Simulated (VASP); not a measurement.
**Dynamics of H2CClF at finite temperature**

Wanted: temperature and structure of H2CClF along a short trajectory. The start is a cell from a database of measured crystal structures.

Calculated with VASP 6.6.1; PBE; plane waves and PAW (Cl, F, C, H).

Report form: the programs' logs are mostly left out.

## 1. Set-up

The structure is monoclinic, space group P2_1 (No. 4). The conventional cell has a = 5.021 Å, b = 4.148 Å, c = 6.768 Å, α = 90.00°, β = 108.21°, γ = 90.00°. Nearest to Cl lie 1 C at 1.79 Å. Nearest to F lie 1 C at 1.37 Å. C has 2 H at 1.08 to 1.10 Å and 1 F at 1.37 Å and 1 Cl at 1.79 Å nearest. Nearest to H lie 1 C at 1.08 Å. H has 1 C at 1.10 Å nearest. Farther neighbours and most contacts between anions are not listed.

## 2. Relax the host

First cell and atoms are relaxed at a raised cutoff, so that later runs start from this functional's own cell.

Input file INCAR:

```
SYSTEM = H2CClF
PREC = Normal
ENCUT = 520
EDIFF = 1E-05
NELM = 120
ISMEAR = 0
SIGMA = 0.1
LREAL = Auto
ALGO = Fast
GGA = PE
NBANDS = 30
LORBIT = 11
LWAVE = .FALSE.
LCHARG = .FALSE.
KPAR = 4
LASPH = .TRUE.
IBRION = 2
NSW = 40
ISIF = 3
EDIFFG = -0.03
POTIM = 0.4
```

Input file POSCAR:

```
H2CClF
1.0
    5.0206000000      0.0000000000      0.0000000000
    0.0000000000      4.1477000000      0.0000000000
   -2.1143188253      0.0000000000      6.4288463713
Cl F C H
2 2 2 4
Direct
    0.8301000000      0.5061000000      0.6339000000
    0.1699000000      0.0061000000      0.3661000000
    0.7372000000      0.4575000000      0.9860000000
    0.2628000000      0.9575000000      0.0140000000
    0.6494000000      0.6398000000      0.8084000000
    0.3506000000      0.1398000000      0.1916000000
    0.4280000000      0.6060000000      0.7350000000
    0.5720000000      0.1060000000      0.2650000000
    0.7080000000      0.8911000000      0.8500000000
    0.2920000000      0.3911000000      0.1500000000
```

Input file KPOINTS:

```
Automatic mesh
0
Gamma
3 4 3
0 0 0
```

PAW data sets: Cl, F, C and H (PBE family, release 64).

The run is started by

```sh
mpirun -np 4 vasp_std
```

Wall time 4.5 min (4 MPI ranks of AMD EPYC 7R43, shared host); peak memory 0.69 GiB.

Step by step (22 of 40):

| step | energy less that of the first step (eV) | largest force (eV/Å) | pressure (GPa) | volume (Å³) |
| --- | --- | --- | --- | --- |
| 1 | 0.0000 | 0.8958 | 2.19 | 133.87 |
| 3 | -0.0359 | 0.2904 | 0.77 | 135.01 |
| 5 | -0.0411 | 0.1937 | 0.39 | 135.74 |
| 7 | -0.0598 | 0.1661 | 0.49 | 139.21 |
| 8 | -0.0558 | 0.4948 | 0.60 | 144.31 |
| 10 | -0.0674 | 0.1758 | 0.46 | 142.29 |
| 12 | -0.0691 | 0.3837 | 0.34 | 145.02 |
| 14 | -0.0752 | 0.1647 | 0.26 | 145.03 |
| 16 | -0.0836 | 0.1033 | -0.15 | 149.72 |
| 18 | -0.0856 | 0.0908 | 0.04 | 150.77 |
| 20 | -0.0867 | 0.0657 | 0.12 | 150.97 |
| 21 | -0.0868 | 0.0773 | 0.13 | 151.04 |
| 23 | -0.0873 | 0.0435 | -0.02 | 151.34 |
| 25 | -0.0875 | 0.0398 | -0.07 | 151.42 |
| 27 | -0.0879 | 0.0432 | -0.01 | 151.39 |
| 29 | -0.0880 | 0.0614 | -0.01 | 151.38 |
| 31 | -0.0884 | 0.0529 | 0.00 | 151.34 |
| 33 | -0.0885 | 0.0648 | -0.03 | 151.32 |
| 34 | -0.0888 | 0.0525 | -0.02 | 151.28 |
| 36 | -0.0895 | 0.1789 | -0.04 | 151.03 |
| 38 | -0.0897 | 0.1203 | -0.05 | 151.06 |
| 40 | -0.0905 | 0.0649 | -0.03 | 150.81 |

| cell as run | before | after | change |
| --- | --- | --- | --- |
| a (Å) | 5.021 | 5.152 | +2.6 % |
| b (Å) | 4.148 | 4.344 | +4.7 % |
| c (Å) | 6.768 | 7.047 | +4.1 % |
| β (°) | 108.21 | 107.03 | -1.1 % |
| volume (Å³/atom) | 13.39 | 15.08 | +12.7 % |

The atoms that moved most (Å, as changes of fractional coordinates times the final cell):

| atom | dx | dy | dz | length |
| --- | --- | --- | --- | --- |
| F3 | 0.003 | 0.001 | -0.076 | 0.076 |
| F4 | -0.003 | 0.001 | 0.076 | 0.076 |
| H9 | 0.043 | -0.055 | -0.027 | 0.074 |
| H10 | -0.043 | -0.055 | 0.027 | 0.074 |
| H7 | 0.048 | 0.017 | -0.002 | 0.051 |
| H8 | -0.048 | 0.017 | 0.002 | 0.051 |
| C6 | -0.037 | 0.002 | 0.025 | 0.044 |
| C5 | 0.037 | 0.002 | -0.025 | 0.044 |

The relaxed structure:

```cif
data_structure
_symmetry_space_group_name_H-M 'P 1'
_symmetry_Int_Tables_number 1
_cell_length_a 5.1521
_cell_length_b 4.3441
_cell_length_c 7.0473
_cell_angle_alpha 90.000
_cell_angle_beta 107.028
_cell_angle_gamma 90.000
_cell_volume 150.81
loop_
_atom_site_label
_atom_site_type_symbol
_atom_site_fract_x
_atom_site_fract_y
_atom_site_fract_z
_atom_site_occupancy
Cl1 Cl 0.82869 0.51419 0.63460 1
Cl2 Cl 0.17131 0.01419 0.36540 1
F3 F 0.73318 0.45775 0.97477 1
F4 F 0.26682 0.95775 0.02523 1
C5 C 0.65497 0.64023 0.80468 1
C6 C 0.34503 0.14023 0.19532 1
H7 H 0.43717 0.60980 0.73466 1
H8 H 0.56283 0.10980 0.26534 1
H9 H 0.71465 0.87853 0.84597 1
H10 H 0.28535 0.37853 0.15403 1
```

The run used up its steps with a largest force of 0.06 eV/Å at its last finished step, so it is continued.

## 3. Going on with the relaxation

The relaxation goes on from where it stopped.

Changes to INCAR since step 2:

```diff
@@ -16,3 +16,3 @@
 LASPH = .TRUE.
-IBRION = 2
+IBRION = 1
 NSW = 40
@@ -20,2 +20,2 @@
 EDIFFG = -0.03
-POTIM = 0.4
+POTIM = 0.3
```

Input file POSCAR:

```
H2CClF
1.0
    5.1519332820      0.0000000000      0.0412134180
    0.0000000000      4.3440803107      0.0000000000
   -2.1175676751      0.0000000000      6.7216344533
Cl F C H
2 2 2 4
Direct
    0.8286900235      0.5141907720      0.6346003359
    0.1713099765      0.0141907720      0.3653996641
    0.7331821776      0.4577464005      0.9747741509
    0.2668178224      0.9577464005      0.0252258491
    0.6549653466      0.6402301221      0.8046813453
    0.3450346534      0.1402301221      0.1953186547
    0.4371741740      0.6098015904      0.7346566964
    0.5628258260      0.1098015904      0.2653433036
    0.7146493710      0.8785311149      0.8459749413
    0.2853506290      0.3785311149      0.1540250587
```

KPOINTS is that of step 2.

The run is started by

```sh
mpirun -np 4 vasp_std
```

Wall time 41 s (4 MPI ranks); peak memory 0.66 GiB; 2.7 min of CPU time.

The gap is read on the k-mesh alone, so it is an upper bound where the band edges lie off the mesh. The run keeps the 2 symmetry operations of its start, so it cannot find a distortion of lower symmetry.

Relaxation path:

| step | energy less that of the first step (eV) | largest force (eV/Å) | pressure (GPa) | volume (Å³) |
| --- | --- | --- | --- | --- |
| 1 | 0.0000 | 0.0698 | 0.17 | 150.81 |
| 2 | -0.0003 | 0.0763 | 0.12 | 151.02 |
| 3 | -0.0006 | 0.0405 | 0.14 | 151.10 |
| 4 | -0.0009 | 0.0280 | 0.14 | 151.35 |

| cell as run | before | after | change |
| --- | --- | --- | --- |
| a (Å) | 5.152 | 5.158 | +0.1 % |
| b (Å) | 4.344 | 4.349 | +0.1 % |
| c (Å) | 7.047 | 7.057 | +0.1 % |
| volume (Å³/atom) | 15.08 | 15.13 | +0.4 % |

The relaxed structure:

```cif
data_structure
_symmetry_space_group_name_H-M 'P 1'
_symmetry_Int_Tables_number 1
_cell_length_a 5.1577
_cell_length_b 4.3492
_cell_length_c 7.0567
_cell_angle_alpha 90.000
_cell_angle_beta 107.035
_cell_angle_gamma 90.000
_cell_volume 151.35
loop_
_atom_site_label
_atom_site_type_symbol
_atom_site_fract_x
_atom_site_fract_y
_atom_site_fract_z
_atom_site_occupancy
Cl1 Cl 0.82864 0.51425 0.63459 1
Cl2 Cl 0.17136 0.01425 0.36541 1
F3 F 0.73302 0.45807 0.97467 1
F4 F 0.26698 0.95807 0.02533 1
C5 C 0.65531 0.64006 0.80460 1
C6 C 0.34469 0.14006 0.19540 1
H7 H 0.43743 0.61019 0.73476 1
H8 H 0.56257 0.11019 0.26524 1
H9 H 0.71459 0.87793 0.84590 1
H10 H 0.28541 0.37793 0.15410 1
```

A gap read on the k-mesh alone can miss the band edges.

This step gave:

- electronic cycles: 24
- electrons: 40
- free energy (TOTEN): -45.40 eV
- Fermi energy: -2.086 eV
- labelled metallic, from the levels on this mesh: no
- gap on the k-mesh: 6.209 eV
- least direct gap on the k-mesh: 6.227 eV

The run ended after 4 ionic steps, 0.001 eV below its first step, once forces and stress met EDIFFG = -0.03.

## 4. Relax the host again, on a new basis

The volume changed by more than 5 %, so the plane waves of the start no longer fit; a second relaxation removes that error.

Changes to INCAR since step 3:

```diff
@@ -16,6 +16,6 @@
 LASPH = .TRUE.
-IBRION = 1
-NSW = 40
+IBRION = 2
+NSW = 30
 ISIF = 3
 EDIFFG = -0.03
-POTIM = 0.3
+POTIM = 0.4
```

Input file POSCAR:

```
H2CClF
1.0
    5.1574959090      0.0000000000      0.0407436588
    0.0000000000      4.3491735646      0.0000000000
   -2.1205393276      0.0000000000      6.7305834617
Cl F C H
2 2 2 4
Direct
    0.8286418784      0.5142548763      0.6345869140
    0.1713581216      0.0142548763      0.3654130860
    0.7330188965      0.4580736256      0.9746654255
    0.2669811035      0.9580736256      0.0253345745
    0.6553050923      0.6400550708      0.8046049187
    0.3446949077      0.1400550708      0.1953950813
    0.4374302433      0.6101880947      0.7347569066
    0.5625697567      0.1101880947      0.2652430934
    0.7145944498      0.8779283325      0.8459027630
    0.2854055502      0.3779283325      0.1540972370
```

KPOINTS is that of step 3.

The run is started by

```sh
mpirun -np 4 vasp_std
```

The job ended after 18 s (4 MPI ranks; peak memory 0.64 GiB; 66 s of CPU time).

Little changed from the start: no atom moved by 0.005 Å and no cell edge by 0.1 %.

This step gave:

| Quantity | Value |
| --- | --- |
| electronic cycles | 13 |
| Fermi energy | -2.076 eV |

The start already met the threshold, so nothing moved.

## 5. Molecular dynamics

System of this step: H2CClF. It takes space group P2_1 (No. 4, monoclinic). Conventional cell: a = 5.158 Å, b = 4.349 Å, c = 7.057 Å, α = 90.00°, β = 107.03°, γ = 90.00°. Nearest to Cl lie 1 C at 1.78 Å. Nearest to F lie 1 C at 1.39 Å. Nearest to C lie 2 H at 1.09 Å and 1 F at 1.39 Å and 1 Cl at 1.78 Å. H has 1 C at 1.09 Å nearest. Nearest to H lie 1 C at 1.09 Å. Farther neighbours and most contacts between anions are not listed.

Few k-points, a looser threshold and, at fixed cell, a modest cutoff make many steps affordable, at some cost in the accuracy of forces and more in that of pressure. The electronic smearing is set to the highest ionic temperature of the stage, and to no less than 300 K.

Input file INCAR:

```
SYSTEM = H2CClF
PREC = Normal
ENCUT = 340
EDIFF = 1E-04
NELM = 120
ISMEAR = -1
SIGMA = 0.0431
LREAL = Auto
ALGO = VeryFast
GGA = PE
NBANDS = 108
LWAVE = .FALSE.
LCHARG = .FALSE.
NCORE = 4
LASPH = .TRUE.
IBRION = 0
NSW = 250
POTIM = 0.5
TEBEG = 500
TEEND = 500
ISYM = 0
ISIF = 2
NELMIN = 4
MAXMIX = 40
NBLOCK = 1
RANDOM_SEED = 65446 0 0
NWRITE = 1
MDALGO = 4
NHC_NCHAINS = 3
NHC_PERIOD = 40
```

Input file POSCAR:

```
H2CClF
1.0
   -7.2780352366      4.3491735646      6.6898398029
    3.0369565814     -4.3491735646      6.7713271205
    7.2780352366      4.3491735646     -6.6898398029
Cl F C H
8 8 8 16
Direct
    0.5744208951      0.7316143962      0.6714483774
    0.0744208951      0.2316143962      0.6714483774
    0.0744208952      0.7316143962      0.1714483774
    0.5744208952      0.2316143962      0.1714483774
    0.1898339811      0.2683856038      0.0928064990
    0.6898339812      0.7683856038      0.0928064990
    0.6898339812      0.2683856038      0.5928064990
    0.1898339812      0.7683856038      0.5928064990
    0.7163695255      0.8538421610      0.5955462610
    0.2163695256      0.3538421610      0.5955462610
    0.2163695256      0.8538421610      0.0955462611
    0.7163695256      0.3538421610      0.0955462611
    0.4917041001      0.1461578390      0.6125273646
    0.9917041001      0.6461578390      0.6125273646
    0.9917041000      0.1461578390      0.1125273646
    0.4917041000      0.6461578390      0.1125273646
    0.7223299947      0.7299550055      0.6476800815
    0.2223299947      0.2299550055      0.6476800815
    0.2223299948      0.7299550055      0.1476800816
    0.7223299948      0.2299550055      0.1476800816
    0.1677250760      0.2700449945      0.2423749892
    0.6677250761      0.7700449945      0.2423749893
    0.6677250761      0.2700449945      0.7423749893
    0.1677250761      0.7700449945      0.7423749892
    0.6724725006      0.5860935750      0.5238091690
    0.1724725006      0.0860935750      0.5238091690
    0.1724725007      0.5860935750      0.0238091690
    0.6724725006      0.0860935750      0.0238091690
    0.1877155940      0.4139064251      0.3363789257
    0.6877155941      0.9139064251      0.3363789257
    0.6877155941      0.4139064251      0.8363789257
    0.1877155941      0.9139064250      0.8363789257
    0.8619155477      0.7802486064      0.7962613911
    0.3619155478      0.2802486064      0.7962613911
    0.3619155478      0.7802486064      0.2962613912
    0.8619155478      0.2802486064      0.2962613912
    0.2660127848      0.2197513936      0.3316669414
    0.7660127848      0.7197513936      0.3316669414
    0.7660127847      0.2197513936      0.8316669413
    0.2660127847      0.7197513936      0.8316669413
```

Input file KPOINTS:

```
Automatic mesh
0
Gamma
1 1 1
0 0 0
```

The run is started by

```sh
mpirun -np 4 vasp_gam
```

The job ended after 24 min (4 MPI ranks; peak memory 0.65 GiB; 88 min of CPU time).

Rows from the run:

| time (fs) | T (K) | potential (meV/atom) |
| --- | --- | --- |
| 0.5 | 501 | 0.0 |
| 9.0 | 259 | 32.2 |
| 17.0 | 419 | 18.6 |
| 25.5 | 323 | 38.5 |
| 33.5 | 486 | 23.3 |
| 42.0 | 397 | 39.9 |
| 50.5 | 556 | 25.4 |
| 58.5 | 386 | 51.7 |
| 67.0 | 475 | 46.5 |
| 75.0 | 407 | 62.7 |
| 83.5 | 579 | 47.8 |
| 92.0 | 483 | 64.6 |
| 100.0 | 563 | 56.6 |
| 108.5 | 442 | 72.1 |
| 116.5 | 474 | 70.3 |
| 125.0 | 497 | 72.3 |

Mean square displacement at the end: Cl 0.30 Å², F 0.84 Å², C 0.51 Å², H 1.4 Å².

Positions (Å) and forces (eV/Å) at 125.0 fs:

```xyz
40
Lattice="-7.278 4.349 6.690 3.037 -4.349 6.771 7.278 4.349 -6.690" Properties=species:S:1:pos:R:3:forces:R:3 pbc="T T T"
Cl    2.928    2.729    4.258   -0.199    0.095   -0.282
Cl    5.036    2.331   -3.235   -0.499   -0.107    0.424
Cl    3.223   -2.292    4.938   -0.327    0.074   -0.220
Cl   -2.413    2.386    4.313    0.653   -0.631    0.587
Cl    0.185   -0.009    2.543   -1.338   -0.121    1.272
Cl   -1.576    0.110    9.177    0.304   -0.707   -1.717
Cl   -0.131    4.219    2.312    1.020   -0.169   -0.329
Cl    4.584    0.269    2.814   -0.305    0.086   -0.175
F     2.014    1.734    6.403    0.431   -0.455    0.829
F     3.745    2.342   -0.936   -0.031    0.010   -0.704
F     8.127    1.987   -0.799   -0.092    0.227    0.145
F    -2.950    2.483    7.007    0.674   -0.435   -0.305
F     1.201    3.995   -0.039    0.501    0.780    3.033
F     6.804    0.164    1.603   -0.622    0.750   -0.578
F    -5.529    3.270    7.517   -0.194    0.774    0.608
F    -0.630   -0.034    6.484   -0.617   -0.090    1.241
C     1.901    2.898    5.671    0.741    0.189    0.478
C     3.513    2.603   -2.329   -0.010    0.339    0.730
C     1.706   -1.418    5.337    0.044    1.034   -0.985
C    -3.315    2.909    5.770   -2.616    1.831   -1.815
C     1.503    0.182    1.526    0.720   -0.546   -2.327
C    -0.262   -0.198    7.828    0.237    1.130    0.213
C     1.423    4.336    1.462   -0.608    0.490   -2.588
C     5.629    0.996    1.575    1.164   -0.802    0.832
H     0.855    2.968    5.521   -1.364    0.400   -1.165
H     5.765   -2.520    4.117    0.993    1.381    0.142
H     1.248   -1.015    4.337    0.732   -0.709    1.731
H    -4.399    2.616    5.506    1.325    0.034    0.765
H     2.458    0.460    1.992   -0.251   -0.001    0.215
H     0.133   -1.234    7.944   -0.261    0.571    0.142
H     2.189    3.637    1.798   -0.202   -0.376    0.169
H     5.945    1.974    2.064   -0.568   -0.706   -1.223
H     2.250    3.782    6.217    0.226   -0.101    0.318
H     3.298    3.726   -2.405   -0.073   -1.579    0.000
H     1.968   -0.576    6.068   -0.344   -1.153   -0.742
H    -3.284    4.049    5.668    0.219   -1.082    0.612
H     1.160    0.858    0.731    0.441    0.258   -0.081
H     0.411    0.659    8.079   -0.093   -0.769   -0.175
H     1.785    5.392    1.474   -0.349   -0.519   -0.099
H     5.152    0.892    0.551    0.530    0.612    1.010
```

This step gave:

- electronic cycles: 1017
- electrons: 160
- mean temperature over the second half: 488.4 K
- mean potential energy over the second half: -4.490 eV/atom

The pair distribution g(r) has structure finer than the step of the table below, so its rows give means over 0.25 Å, whole bins alone (the curve runs from 0.0429 to 5.96 Å). Peaks (Å: height): H-H 1.843: 5.98, 4.500: 1.63; H-Cl 2.357: 6.27, 5.614: 1.58; H-F 2.014: 8.35, 3.129: 1.82, 4.929: 1.48; Cl-Cl 3.300: 2.52, 3.557: 2.39, 3.986: 2.90, 4.329: 2.69; Cl-F 2.614: 3.65, 4.157: 2.11, 4.671: 1.95, 5.271: 2.17.

Second half of the stage. The pair distribution g(r) by r; means over each step:

| r (Å) | H-H | H-Cl | H-F | Cl-Cl | Cl-F | F-F |
| --- | --- | --- | --- | --- | --- | --- |
| 1.25 | 0 | 0 | 0 | 0 | 0 | 0 |
| 1.50 | 0.0270 | 0 | 0 | 0 | 0 | 0 |
| 1.75 | 2.47 | 0 | 0.183 | 0 | 0 | 0 |
| 2.00 | 1.26 | 0.0215 | 4.97 | 0 | 0 | 0 |
| 2.25 | 0.218 | 2.70 | 1.90 | 0 | 0.0958 | 0 |
| 2.50 | 0.120 | 2.61 | 0.848 | 0 | 2.16 | 0 |
| 2.75 | 0.364 | 0.771 | 0.555 | 0 | 1.47 | 0.771 |
| 3.00 | 0.740 | 0.654 | 1.05 | 0 | 0.215 | 1.77 |
| 3.25 | 0.521 | 1.04 | 1.05 | 1.04 | 0.393 | 2.08 |
| 3.50 | 0.870 | 0.832 | 1.22 | 2.03 | 0.567 | 1.49 |
| 3.75 | 1.20 | 0.969 | 0.839 | 1.07 | 0.629 | 0.671 |
| 4.00 | 1.06 | 0.870 | 0.721 | 1.85 | 1.47 | 1.05 |
| 4.25 | 1.28 | 0.838 | 0.758 | 1.61 | 1.53 | 0.993 |
| 4.50 | 1.35 | 0.819 | 0.532 | 1.65 | 1.41 | 1.14 |
| 4.75 | 1.03 | 1.26 | 0.681 | 0.857 | 1.55 | 0.849 |
| 5.00 | 1.03 | 0.900 | 1.21 | 0.627 | 1.18 | 0.591 |
| 5.25 | 1.06 | 0.991 | 0.955 | 0.372 | 1.76 | 0.584 |
| 5.50 | 1.03 | 1.46 | 0.931 | 0.789 | 1.32 | 0.488 |
| 5.75 | 0.718 | 1.38 | 1.14 | 0.542 | 1.08 | 0.371 |

Beyond half the shortest lattice vector, 4.3 Å, g(r) counts periodic images.

From every step, with the plain mean of all displacements taken off; figures from the saved frames alone differ a little. Table of mean square displacement by time:

| time (fs) | Cl (Å²) | F (Å²) | C (Å²) | H (Å²) |
| --- | --- | --- | --- | --- |
| 10 | 0.00195 | 0.00645 | 0.0074 | 0.0311 |
| 20 | 0.0073 | 0.0232 | 0.0269 | 0.0671 |
| 30 | 0.0179 | 0.0480 | 0.0534 | 0.123 |
| 40 | 0.0361 | 0.0772 | 0.0771 | 0.297 |
| 50 | 0.0608 | 0.116 | 0.124 | 0.440 |
| 60 | 0.0905 | 0.170 | 0.192 | 0.536 |
| 70 | 0.129 | 0.232 | 0.226 | 0.772 |
| 80 | 0.169 | 0.310 | 0.267 | 0.958 |
| 90 | 0.201 | 0.411 | 0.338 | 1.01 |
| 100 | 0.232 | 0.536 | 0.397 | 1.12 |
| 110 | 0.268 | 0.668 | 0.431 | 1.35 |
| 120 | 0.316 | 0.801 | 0.477 | 1.37 |

## 6. What came out

| Item | Value |
| --- | --- |
| stage 1 (nhc, 500 to 500 K) | mean temperature over the second half 488 K |

In words: Over the second half of the last stage the temperature averages 488 K, against a target of 500 K at its end. The stage lasts 124 fs, and over its second half the mean square displacements average 0.21 Å² for Cl, 0.48 Å² for F, 0.35 Å² for C and 1.1 Å² for H. In the last stage the displacement of H keeps growing, which in so short a run need not be diffusion: turning groups and slow vibrations look alike. The run is short and the cell small, so averages carry sampling noise and a crystal can overheat past its melting point. Pair distances beyond half the cell's width count periodic images.

[Lines on the potential files, build, host, timing and source positions are cut from VASP's logs without a mark.]

[Logs are printed without paths, hosts, clocks, repeated set-up lines and the standing remarks that a program may print on its own settings, such as how far it seeks lower states.]

[Hosts, paths, dates, database ids (printed as entryN), source tags and the programs' standing remarks are cut or masked in the printed files.]

[Runs that stopped without an error message from VASP are left out.]
